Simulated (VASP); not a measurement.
# NaMg8Se8 (a cell with a defect) in VASP: single point with PBE

Aim: the single point of NaMg8Se8 (a cell with a defect) with PBE.

All numbers are computed with VASP 6.6.1; they aren't measurements. Logs are shortened: lines on timing, memory, paths and dates and some standing lists are left out, and cuts for length are marked.

### 1 The cell of the first run

The cell holds a defect, 17 atoms: a = 7.709 Å, b = 7.709 Å, c = 7.709 Å, α = 60.00°, β = 60.00°, γ = 60.00°.

### 2 Single point, PBE, collinear spin

The input, INCAR:

```
  PREC = Accurate
  ENCUT = 520
  EDIFF = 1E-7
  ISMEAR = -1
  SIGMA = 0.01
  LREAL = Auto
  LASPH = T
  NELM = 150
  ALGO = Normal
  ISIF = 2
  LWAVE = F
  LCHARG = T
  ISPIN = 2
  MAGMOM = 0 0 0 0 0 0 0 0 0.05 0.05 0.05 0 0.05 0 0 0 0
  LORBIT = 11
  NUPDOWN = 1.0
  GGA = PE
  LELF = T
  LVHAR = T
  NBANDS = 54
```

The input, KPOINTS:

```
Automatic mesh
0
Gamma
  2 2 2
```

The input, POSCAR:

```
NaMg8Se8
1.0
    5.4510000000      5.4510000000      0.0000000000
    0.0000000000      5.4510000000      5.4510000000
    5.4510000000      0.0000000000      5.4510000000
Se Mg Na
8 8 1
Direct
    0.2572126183      0.2572126183      0.2572126183
    0.7305578091      0.2568874699      0.2568874699
    0.2568874699      0.2568874699      0.7305578091
    0.7454942857      0.2648802005      0.7454942857
    0.2568874699      0.7305578091      0.2568874699
    0.7454942857      0.7454942857      0.2648802005
    0.2648802005      0.7454942857      0.7454942857
    0.7451533346      0.7451533346      0.7451533346
   -0.0157820997     -0.0157820997     -0.0157820997
    0.5491421566     -0.0161527386     -0.0161527386
   -0.0161527386     -0.0161527386      0.5491421566
    0.4985090643      0.0055856655      0.4985090643
   -0.0161527386      0.5491421566     -0.0161527386
    0.4985090643      0.4985090643      0.0055856655
    0.0055856655      0.4985090643      0.4985090643
    0.4985607577      0.4985607577      0.4985607577
    0.1256433949      0.1256433949      0.1256433949
```

Potentials or basis: VASP PAW PBE potentials, release 64 (Se, Mg, Na_pv).

Started as:

```bash
cat potpaw_PBE.64/Se/POTCAR potpaw_PBE.64/Mg/POTCAR potpaw_PBE.64/Na_pv/POTCAR > POTCAR
mpirun -np 1 vasp_std > vasp.out
```

OUTCAR:

```text
PREC = Accurate
   ENCUT = 520
   EDIFF = 1E-7
   ISMEAR = -1
   LREAL = Auto
   LASPH = T
   NELM = 150
   ISIF = 2
   ISPIN = 2
   LORBIT = 11
   NUPDOWN = 1.0
   GGA = PE

 ion  position               nearest neighbor table
   1  0.257  0.257  0.257-  17 2.48  14 2.63  15 2.63  12 2.63  10 2.98  13 2.98  11 2.98
   2  0.731  0.257  0.257-  17 2.49  16 2.64  12 2.64  14 2.64   9 2.98  13 2.98  11 2.98
   3  0.257  0.257  0.731-  17 2.49  16 2.64  12 2.64  15 2.64   9 2.98  10 2.98  13 2.98
   4  0.745  0.265  0.745-   9 2.62  10 2.62  11 2.62  14 2.69  15 2.69  16 2.69
   5  0.257  0.731  0.257-  17 2.49  16 2.64  14 2.64  15 2.64   9 2.98  10 2.98  11 2.98
   6  0.745  0.745  0.265-   9 2.62  10 2.62  13 2.62  12 2.69  15 2.69  16 2.69
   7  0.265  0.745  0.745-   9 2.62  11 2.62  13 2.62  12 2.69  14 2.69  16 2.69
   8  0.745  0.745  0.745-  10 2.62  11 2.62  13 2.62  15 2.69  14 2.69  12 2.69
   9  0.984  0.984  0.984-   4 2.62   6 2.62   7 2.62  17 2.67   3 2.98   2 2.98   5 2.98  11 3.36
                            13 3.36  10 3.36
  10  0.549  0.984  0.984-   4 2.62   6 2.62   8 2.62  17 2.67   5 2.98   3 2.98   1 2.98  13 3.35
                            11 3.35   9 3.36
  11  0.984  0.984  0.549-   4 2.62   7 2.62   8 2.62  17 2.67   2 2.98   5 2.98   1 2.98  13 3.35
                            10 3.35   9 3.36
  12  0.499  0.006  0.499-   1 2.63   2 2.64   3 2.64   8 2.69   7 2.69   6 2.69
  13  0.984  0.549  0.984-   6 2.62   7 2.62   8 2.62  17 2.67   2 2.98   3 2.98   1 2.98  11 3.35
                            10 3.35   9 3.36
  14  0.499  0.499  0.006-   1 2.63   2 2.64   5 2.64   8 2.69   7 2.69   4 2.69
  15  0.006  0.499  0.499-   1 2.63   3 2.64   5 2.64   8 2.69   6 2.69   4 2.69
  16  0.499  0.499  0.499-   2 2.64   3 2.64   5 2.64   4 2.69   6 2.69   7 2.69
  17  0.126  0.126  0.126-   1 2.48   2 2.49   3 2.49   5 2.49  10 2.67  11 2.67  13 2.67   9 2.67

  LATTYP: Found a face centered cubic cell.
 ALAT       =    10.9020000000

  Lattice vectors:

 A1 = (   5.4510000000,   5.4510000000,   0.0000000000)
 A2 = (   0.0000000000,   5.4510000000,   5.4510000000)
 A3 = (   5.4510000000,   0.0000000000,   5.4510000000)

Analysis of symmetry for initial positions (statically):
=====================================================================
 Subroutine PRICEL returns:
 Original cell was already a primitive cell.

 Routine SETGRP: Setting up the symmetry group for a
 face centered cubic supercell.

 Subroutine GETGRP returns: Found  6 space group operations
 (whereof  6 operations were pure point group operations)
 out of a pool of 48 trial point group operations.

The static configuration has the point symmetry C_3v.

[... 178 lines left out ...]
  ---------------------------------------------------
  free energy    TOTEN  =       -56.66412288 eV

  energy without entropy =      -56.66135602  energy(sigma->0) =      -56.66273945

 E-fermi :   3.7142     XC(G=0):  -9.6575

 val. band max:        6.4617644574   @ k =   0.5000   0.5000   0.5000
 cond. band min:       5.2167212225   @ k =   0.0000   0.0000   0.0000
 fundamental gap:     -1.2450432349
 Fermi energy:         6.4671704500

 spin component 1

 k-point     1 :       0.0000    0.0000    0.0000
  band No.  band energies     occupation
      1     -19.4873      1.00000
      2     -19.4873      1.00000
      3     -19.4865      1.00000
      4      -9.5714      1.00000
      5      -8.4649      1.00000
      6      -8.4649      1.00000
[... 189 lines left out ...]
     46       9.5850      0.00000
     47       9.8772      0.00000
 Fermi energy:         3.7141902197

 spin component 2

 k-point     1 :       0.0000    0.0000    0.0000
  band No.  band energies     occupation
      1     -19.4781      1.00000
      2     -19.4781      1.00000
      3     -19.4779      1.00000
      4      -9.5379      1.00000
      5      -8.4483      1.00000
      6      -8.4483      1.00000
[... 189 lines left out ...]
     46       9.7786      0.00000
     47      10.0246      0.00000
 [bands above 47 left out]

------------------------ aborting loop because EDIFF is reached ----------------------------------------

  FORCE on cell =-STRESS in cart. coord.  units (eV):
  Direction    XX          YY          ZZ          XY          YZ          ZX
  --------------------------------------------------------------------------------------
  -------------------------------------------------------------------------------------
  Total       19.2134953     19.2134953     19.2134953      0.0314770      0.0314770      0.0314770
  in kB       95.0294944     95.0294944     95.0294944      0.1556847      0.1556847      0.1556847
  external PRESSURE =      95.0294944 kB  Pullay stress =       0.0000000 kB

 VOLUME and BASIS-vectors are now :
 -----------------------------------------------------------------------------
  energy-cutoff  :      520.00
  volume of cell :      323.94
      direct lattice vectors                 reciprocal lattice vectors
     5.451000000  5.451000000  0.000000000     0.091726289  0.091726289 -0.091726289
     0.000000000  5.451000000  5.451000000    -0.091726289  0.091726289  0.091726289
     5.451000000  0.000000000  5.451000000     0.091726289 -0.091726289  0.091726289

 POSITION                                       TOTAL-FORCE (eV/Angst)
 -----------------------------------------------------------------------------------
      2.80413      2.80413      2.80413         0.004906      0.004906      0.004906
      5.38256      5.38256      2.80059        -0.010125     -0.010125      0.013152
      5.38256      2.80059      5.38256        -0.010125      0.013152     -0.010125
      8.12738      5.50755      5.50755         0.007508     -0.001078     -0.001078
      2.80059      5.38256      5.38256         0.013152     -0.010125     -0.010125
      5.50755      8.12738      5.50755        -0.001078      0.007508     -0.001078
[... 9 lines left out ...]
      5.43531      5.43531      5.43531        -0.001227     -0.001227     -0.001227
      1.36976      1.36976      1.36976        -0.004758     -0.004758     -0.004758
 -----------------------------------------------------------------------------------
    total drift:                                0.009977      0.009977      0.009977

  FREE ENERGIE OF THE ION-ELECTRON SYSTEM (eV)
  ---------------------------------------------------
  free  energy   TOTEN  =       -56.6641228839 eV

  energy  without entropy=      -56.6613560219  energy(sigma->0) =      -56.66273945

 total charge

# of ion       s       p       d       tot
------------------------------------------
    1        1.440   2.525   0.016   3.981
    2        1.440   2.524   0.015   3.980
    3        1.440   2.524   0.015   3.980
    4        1.438   2.531   0.020   3.989
    5        1.440   2.524   0.015   3.980
    6        1.438   2.531   0.020   3.989
[... 9 lines left out ...]
   16        0.156   0.135   0.040   0.330
   17        0.148   6.090   0.000   6.238
--------------------------------------------------
tot         12.974  27.343   0.436  40.753

 magnetization (x)

# of ion       s       p       d       tot
------------------------------------------
    1        0.007  -0.008   0.004   0.004
    2        0.007  -0.008   0.004   0.004
    3        0.007  -0.008   0.004   0.004
    4        0.008  -0.008   0.008   0.009
    5        0.007  -0.008   0.004   0.004
    6        0.008  -0.008   0.008   0.009
[... 9 lines left out ...]
   16        0.016   0.004   0.001   0.021
   17        0.003   0.006   0.000   0.008
--------------------------------------------------
tot          0.261  -0.021   0.057   0.297
```

OSZICAR:

```text
N       E                     dE             d eps       ncg     rms          rms(c)
DAV:   1     0.388185823884E+03    0.38819E+03   -0.27751E+04   864   0.112E+03
DAV:   2    -0.162881624188E+02   -0.40447E+03   -0.38068E+03  1064   0.211E+02
DAV:   3    -0.581495475900E+02   -0.41861E+02   -0.41407E+02  1038   0.726E+01
DAV:   4    -0.591601999421E+02   -0.10107E+01   -0.10077E+01  1080   0.128E+01
DAV:   5    -0.591774567810E+02   -0.17257E-01   -0.17248E-01  1052   0.171E+00    0.945E+00
DAV:   6    -0.570336786609E+02    0.21438E+01   -0.31596E+00   988   0.464E+00    0.616E+00
DAV:   7    -0.566654562855E+02    0.36822E+00   -0.17883E+00  1060   0.355E+00    0.293E+00
DAV:   8    -0.566667566486E+02   -0.13004E-02   -0.66009E-02  1018   0.922E-01    0.160E+00
DAV:   9    -0.566638319439E+02    0.29247E-02   -0.21988E-02   976   0.487E-01    0.259E-01
DAV:  10    -0.566639770888E+02   -0.14514E-03   -0.18576E-03  1036   0.160E-01    0.125E-01
DAV:  11    -0.566640832519E+02   -0.10616E-03   -0.41953E-04  1060   0.887E-02    0.477E-02
DAV:  12    -0.566641239967E+02   -0.40745E-04   -0.12844E-04   992   0.445E-02    0.252E-02
DAV:  13    -0.566641182400E+02    0.57567E-05   -0.14996E-05  1088   0.169E-02    0.133E-02
DAV:  14    -0.566641227614E+02   -0.45215E-05   -0.14020E-05   992   0.123E-02    0.751E-03
DAV:  15    -0.566641230437E+02   -0.28224E-06   -0.39336E-06  1024   0.774E-03    0.506E-03
DAV:  16    -0.566641228539E+02    0.18981E-06   -0.43978E-06  1086   0.744E-03    0.331E-03
DAV:  17    -0.566641228722E+02   -0.18342E-07   -0.12499E-06  1008   0.418E-03    0.155E-03
DAV:  18    -0.566641228839E+02   -0.11709E-07   -0.18183E-07   798   0.147E-03
   1 F= -.56664123E+02 E0= -.56662739E+02  d E =-.276686E-02  mag=     1.0000
```

stdout:

```text
POSCAR found type information on POSCAR SeMgNa
 POSCAR found :  3 types and      17 ions
 scaLAPACK will be used
 LDA part: xc-table for (Slater+PW92), standard interpolation
 POSCAR, INCAR and KPOINTS ok, starting setup
 FFT: planning ... GRIDC
 FFT: planning ... GRID_SOFT
 FFT: planning ... GRID
 WAVECAR not read
 entering main loop
```

Wall time 7 min (1 thread of Intel Xeon Platinum 8259CL at 2.50GHz (Skylake/Cascade Lake), shared host); peak memory 0.69 GiB.

What came out:

| Property | Result |
| --- | --- |
| Free energy | -56.6641 eV |
| Pressure | 9.5 GPa |
| Largest force | 0.020 eV/Å |
| Net moment | 1.00 μB per cell |
| Site moments | Se +0.00, +0.01 (each value once); Mg +0.04, +0.02 (each value once); Na +0.01 μB |
| Valence electrons inside the program's atomic spheres | Se 3.98, 3.99 (each value once); Mg 0.33; Na 6.24 |

Forces on the atoms (eV/Å):
```
Se   0.005  0.005  0.005
Se  -0.010 -0.010  0.013
Se  -0.010  0.013 -0.010
Se   0.008 -0.001 -0.001
Se   0.013 -0.010 -0.010
Se  -0.001  0.008 -0.001
Se  -0.001 -0.001  0.008
Se   0.004  0.004  0.004
Mg  -0.008 -0.008 -0.008
Mg   0.010  0.010 -0.014
Mg   0.010 -0.014  0.010
Mg   0.000  0.000  0.000
Mg  -0.014  0.010  0.010
Mg   0.000  0.000  0.000
Mg   0.000  0.000  0.000
Mg  -0.001 -0.001 -0.001
Na  -0.005 -0.005 -0.005
```

Caveat: the k points lie up to 0.50 Å⁻¹ apart; the total moment is fixed, so each spin has its own Fermi level.
